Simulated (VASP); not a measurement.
# V3Si (Pm-3n) in VASP: single point with r2SCAN

Aim: the single point of V3Si with r2SCAN.

Everything below comes from runs of VASP 6.6.1. Logs are shortened: lines on timing, memory, paths and dates and some standing lists are left out, and cuts for length are marked.

## 1. The cell of the first run

It takes space group Pm-3n (No. 223, cubic). The conventional cell has a = 4.732 Å, b = 4.732 Å, c = 4.732 Å, α = 90.00°, β = 90.00°, γ = 90.00°. V (site symmetry -4m2) has 10 V at 2.37 to 2.90 Å and 4 Si at 2.65 Å within 3.1 Å. Within 3.5 Å of Si (site symmetry m-3) lie 12 V at 2.65 Å.

## 2. Single point, r2SCAN

The input, POSCAR:

```
V3Si
1.0
    4.7320000000      0.0000000000      0.0000000000
    0.0000000000      4.7320000000      0.0000000000
    0.0000000000      0.0000000000      4.7320000000
V Si
6 2
Direct
    0.0000000000      0.5000000000      0.2500000000
    0.0000000000      0.5000000000      0.7500000000
    0.5000000000      0.2500000000      0.0000000000
    0.7500000000      0.0000000000      0.5000000000
    0.5000000000      0.7500000000      0.0000000000
    0.2500000000      0.0000000000      0.5000000000
    0.5000000000      0.5000000000      0.5000000000
    0.0000000000      0.0000000000      0.0000000000
```

The input, INCAR.step1:

```
  PREC = Accurate
  ENCUT = 550
  ISMEAR = -1
  SIGMA = 0.05
  LREAL = False
  LASPH = True
  NELM = 120
  NBANDS = 53
  GGA = PE
  ALGO = Normal
  EDIFF = 1E-5
  LWAVE = True
  LCHARG = False
  GGA_COMPAT = False
```

The input, INCAR.step2:

```
  PREC = Accurate
  ENCUT = 550
  EDIFF = 1E-6
  ISMEAR = -1
  SIGMA = 0.05
  LREAL = False
  LASPH = True
  NELM = 120
  ALGO = Normal
  ISIF = 2
  LWAVE = False
  LCHARG = False
  METAGGA = R2SCAN
  LMIXTAU = True
  NBANDS = 53
  ISTART = 1
  GGA_COMPAT = False
```

The input, KPOINTS:

```
Automatic mesh
0
Gamma
  5 5 5
```

Potentials or basis: VASP PAW PBE potentials, release 64 (V_sv, Si).

Launch:

```bash
cat potpaw_PBE.64/V_sv/POTCAR potpaw_PBE.64/Si/POTCAR > POTCAR
cp INCAR.step1 INCAR
mpirun -np 1 vasp_std > vasp.out
cp INCAR.step2 INCAR
mpirun -np 1 vasp_std > vasp.out
```

OUTCAR:

```text
PREC = Accurate
   ENCUT = 550
   EDIFF = 1E-6
   ISMEAR = -1
   LREAL = False
   LASPH = True
   NELM = 120
   ISIF = 2
   METAGGA = R2SCAN
   ISTART = 1

 ion  position               nearest neighbor table
   1  0.000  0.500  0.250-   2 2.37   2 2.37   8 2.65   7 2.65   8 2.65   7 2.65   4 2.90   5 2.90
                             4 2.90   6 2.90   6 2.90   3 2.90   5 2.90   3 2.90
   2  0.000  0.500  0.750-   1 2.37   1 2.37   8 2.65   7 2.65   8 2.65   7 2.65   4 2.90   5 2.90
                             4 2.90   6 2.90   6 2.90   3 2.90   5 2.90   3 2.90
   3  0.500  0.250  0.000-   5 2.37   5 2.37   8 2.65   7 2.65   7 2.65   8 2.65   4 2.90   4 2.90
                             6 2.90   1 2.90   6 2.90   1 2.90   2 2.90   2 2.90
   4  0.750  0.000  0.500-   6 2.37   6 2.37   8 2.65   8 2.65   7 2.65   7 2.65   3 2.90   3 2.90
                             5 2.90   5 2.90   1 2.90   2 2.90   1 2.90   2 2.90
   5  0.500  0.750  0.000-   3 2.37   3 2.37   8 2.65   7 2.65   7 2.65   8 2.65   1 2.90   4 2.90
                             6 2.90   4 2.90   6 2.90   1 2.90   2 2.90   2 2.90
   6  0.250  0.000  0.500-   4 2.37   4 2.37   8 2.65   8 2.65   7 2.65   7 2.65   3 2.90   3 2.90
                             5 2.90   1 2.90   1 2.90   2 2.90   5 2.90   2 2.90
   7  0.500  0.500  0.500-   1 2.65   2 2.65   3 2.65   4 2.65   5 2.65   6 2.65   3 2.65   5 2.65
                             4 2.65   6 2.65   1 2.65   2 2.65
   8  0.000  0.000  0.000-   1 2.65   2 2.65   3 2.65   4 2.65   5 2.65   6 2.65   4 2.65   6 2.65
                             1 2.65   2 2.65   3 2.65   5 2.65

  LATTYP: Found a simple cubic cell.
 ALAT       =     4.7320000000

  Lattice vectors:

 A1 = (   4.7320000000,   0.0000000000,   0.0000000000)
 A2 = (   0.0000000000,   4.7320000000,   0.0000000000)
 A3 = (   0.0000000000,   0.0000000000,   4.7320000000)

Analysis of symmetry for initial positions (statically):
=====================================================================
 Subroutine PRICEL returns:
 Original cell was already a primitive cell.

 Routine SETGRP: Setting up the symmetry group for a
 simple cubic supercell.

 Subroutine GETGRP returns: Found 48 space group operations
 (whereof 24 operations were pure point group operations)
 out of a pool of 48 trial point group operations.

The static configuration has the point symmetry T_h .
 The point group associated with its full space group is O_h .

Analysis of symmetry for dynamics (positions and initial velocities):
=====================================================================
 Subroutine PRICEL returns:
 Original cell was already a primitive cell.

[... 111 lines left out ...]
   ISIF   =      2    stress and relaxation
   ISYM   =      2    0-nonsym 1-usesym 2-fastsym
   POTIM  = 0.5000    time-step for ionic-motion
   TEBEG  =    0.0;   TEEND  =   0.0 temperature during run
   PSTRESS=    0.0 pullay stress
   NELECT =      86.0000    total number of electrons
   NUPDOWN=      -1.0000    fix difference up-down
   EMIN   =  10.00;   EMAX   =-10.00  energy-range for DOS
   EFERMI =   0.00;   METHOD = LEGACY
   ISMEAR =    -1;   SIGMA  =   0.05  broadening in eV -4-tet -1-fermi 0-gaus
   EFERMI_NEDOS =   21; number of points for ismear=-14 and -15
   IALGO  =     38    algorithm
   IMIX   =      4    mixing-type and parameters
     AMIX     =   0.40;   BMIX     =  1.00
     AMIX_MAG =   1.60;   BMIX_MAG =  1.00
  volume/ion in A,a.u.               =      13.24        89.38
  Fermi-wavevector in a.u.,A,eV,Ry     =   1.527084  2.885770 31.728587  2.331985
  Thomas-Fermi vector in A             =   2.635029
   LORBIT       =      0    0 simple, 1 ext, 2 COOP (PROOUT), +10 PAW based schemes
   METAGGA = R2SCAN    functional components
   LHFCALC =     F    Hartree Fock is set to
   AEXX    =    0.0000 exact exchange contribution
   IVDW    =     0    specifies the selected vdW correction
   LEPSILON=     F    determine dielectric tensor
   LRPA    =     F    only Hartree local field effects (RPA)
 non-spin polarized calculation
  energy-cutoff  :      550.00
  volume of cell :      105.96
 maximum number of plane-waves:      3116
   NGX = 19   NGY = 19   NGZ = 19

 number of electron      86.0000096 magnetization

 Free energy of the ion-electron system (eV)
  ---------------------------------------------------
  ext. energy  EPLUGINS =         0.00000000
  ---------------------------------------------------
  free energy    TOTEN  =      -106.31988274 eV

  energy without entropy =     -106.21297257  energy(sigma->0) =     -106.26642765

 E-fermi :  10.0572     XC(G=0): -13.6796

 val. band max:       10.0505544089   @ k =   0.4000   0.4000   0.2000
 cond. band min:      10.0617051081   @ k =   0.2000   0.0000   0.0000
 fundamental gap:      0.0111506992
 Fermi energy:        10.0571560998

 k-point     1 :       0.0000    0.0000    0.0000
  band No.  band energies     occupation
      1     -56.3749      2.00000
      2     -56.3000      2.00000
      3     -56.3000      2.00000
      4     -56.0901      2.00000
      5     -56.0901      2.00000
      6     -56.0901      2.00000
[... 549 lines left out ...]
     52      12.2092      0.00000
     53      12.4352      0.00000

------------------------ aborting loop because EDIFF is reached ----------------------------------------

  FORCE on cell =-STRESS in cart. coord.  units (eV):
  Direction    XX          YY          ZZ          XY          YZ          ZX
  --------------------------------------------------------------------------------------
  -------------------------------------------------------------------------------------
  Total       -3.9620044     -3.9620044     -3.9620044      0.0000000      0.0000000     -0.0000000
  in kB      -59.9088972    -59.9088972    -59.9088972      0.0000000      0.0000000     -0.0000000
  external PRESSURE =     -59.9088972 kB  Pullay stress =       0.0000000 kB

 VOLUME and BASIS-vectors are now :
 -----------------------------------------------------------------------------
  energy-cutoff  :      550.00
  volume of cell :      105.96
      direct lattice vectors                 reciprocal lattice vectors
     4.732000000  0.000000000  0.000000000     0.211327134  0.000000000  0.000000000
     0.000000000  4.732000000  0.000000000     0.000000000  0.211327134  0.000000000
     0.000000000  0.000000000  4.732000000     0.000000000  0.000000000  0.211327134

 POSITION                                       TOTAL-FORCE (eV/Angst)
 -----------------------------------------------------------------------------------
      0.00000      2.36600      1.18300         0.000000     -0.000000     -0.000000
      0.00000      2.36600      3.54900        -0.000000     -0.000000      0.000000
      2.36600      1.18300      0.00000         0.000000     -0.000000      0.000000
      3.54900      0.00000      2.36600        -0.000000      0.000000     -0.000000
      2.36600      3.54900      0.00000        -0.000000      0.000000      0.000000
      1.18300      0.00000      2.36600         0.000000     -0.000000      0.000000
      2.36600      2.36600      2.36600        -0.000000      0.000000     -0.000000
      0.00000      0.00000      0.00000        -0.000000      0.000000     -0.000000
 -----------------------------------------------------------------------------------
    total drift:                                0.000000      0.000000     -0.000000

  FREE ENERGIE OF THE ION-ELECTRON SYSTEM (eV)
  ---------------------------------------------------
  free  energy   TOTEN  =      -106.3198827364 eV

  energy  without entropy=     -106.2129725665  energy(sigma->0) =     -106.26642765
```

OSZICAR.step1:

```text
N       E                     dE             d eps       ncg     rms          rms(c)
DAV:   1     0.136811476746E+04    0.13681E+04   -0.51304E+04  1100   0.189E+03
DAV:   2     0.846542651014E+01   -0.13596E+04   -0.13363E+04  1060   0.628E+02
DAV:   3    -0.758285565961E+02   -0.84294E+02   -0.81875E+02  1357   0.167E+02
DAV:   4    -0.783885242663E+02   -0.25600E+01   -0.25147E+01  1328   0.275E+01
DAV:   5    -0.784392743666E+02   -0.50750E-01   -0.50469E-01  1328   0.381E+00    0.484E+01
DAV:   6    -0.690574868812E+02    0.93818E+01   -0.79567E+01  1228   0.503E+01    0.600E+00
DAV:   7    -0.686425282980E+02    0.41496E+00   -0.40034E+00  1264   0.118E+01    0.565E+00
DAV:   8    -0.685568710895E+02    0.85657E-01   -0.43010E-01  1279   0.249E+00    0.738E-01
DAV:   9    -0.685525015942E+02    0.43695E-02   -0.21918E-02  1352   0.673E-01    0.502E-01
DAV:  10    -0.685515840050E+02    0.91759E-03   -0.36617E-03  1391   0.357E-01    0.144E-01
DAV:  11    -0.685516162285E+02   -0.32224E-04   -0.16488E-04  1264   0.906E-02    0.477E-02
DAV:  12    -0.685516024782E+02    0.13750E-04   -0.50955E-05  1064   0.378E-02    0.216E-02
DAV:  13    -0.685516027300E+02   -0.25173E-06   -0.13258E-05   872   0.151E-02
   1 F= -.68551603E+02 E0= -.68494689E+02  d E =-.113827E+00
```

Wall time 3.3 min (1 thread of Intel Xeon 6975P-C (Granite Rapids), shared host); peak memory 0.23 GiB.

Results:

```
Free energy            : -106.3199 eV
Pressure               : -6.0 GPa
Band gap on the k mesh : zero (bands 43 and 44 overlap by 0.28 eV)
```

Caveat: the cell stands under tension; the PAW data sets were made with another functional, which shifts forces and pressure a little.
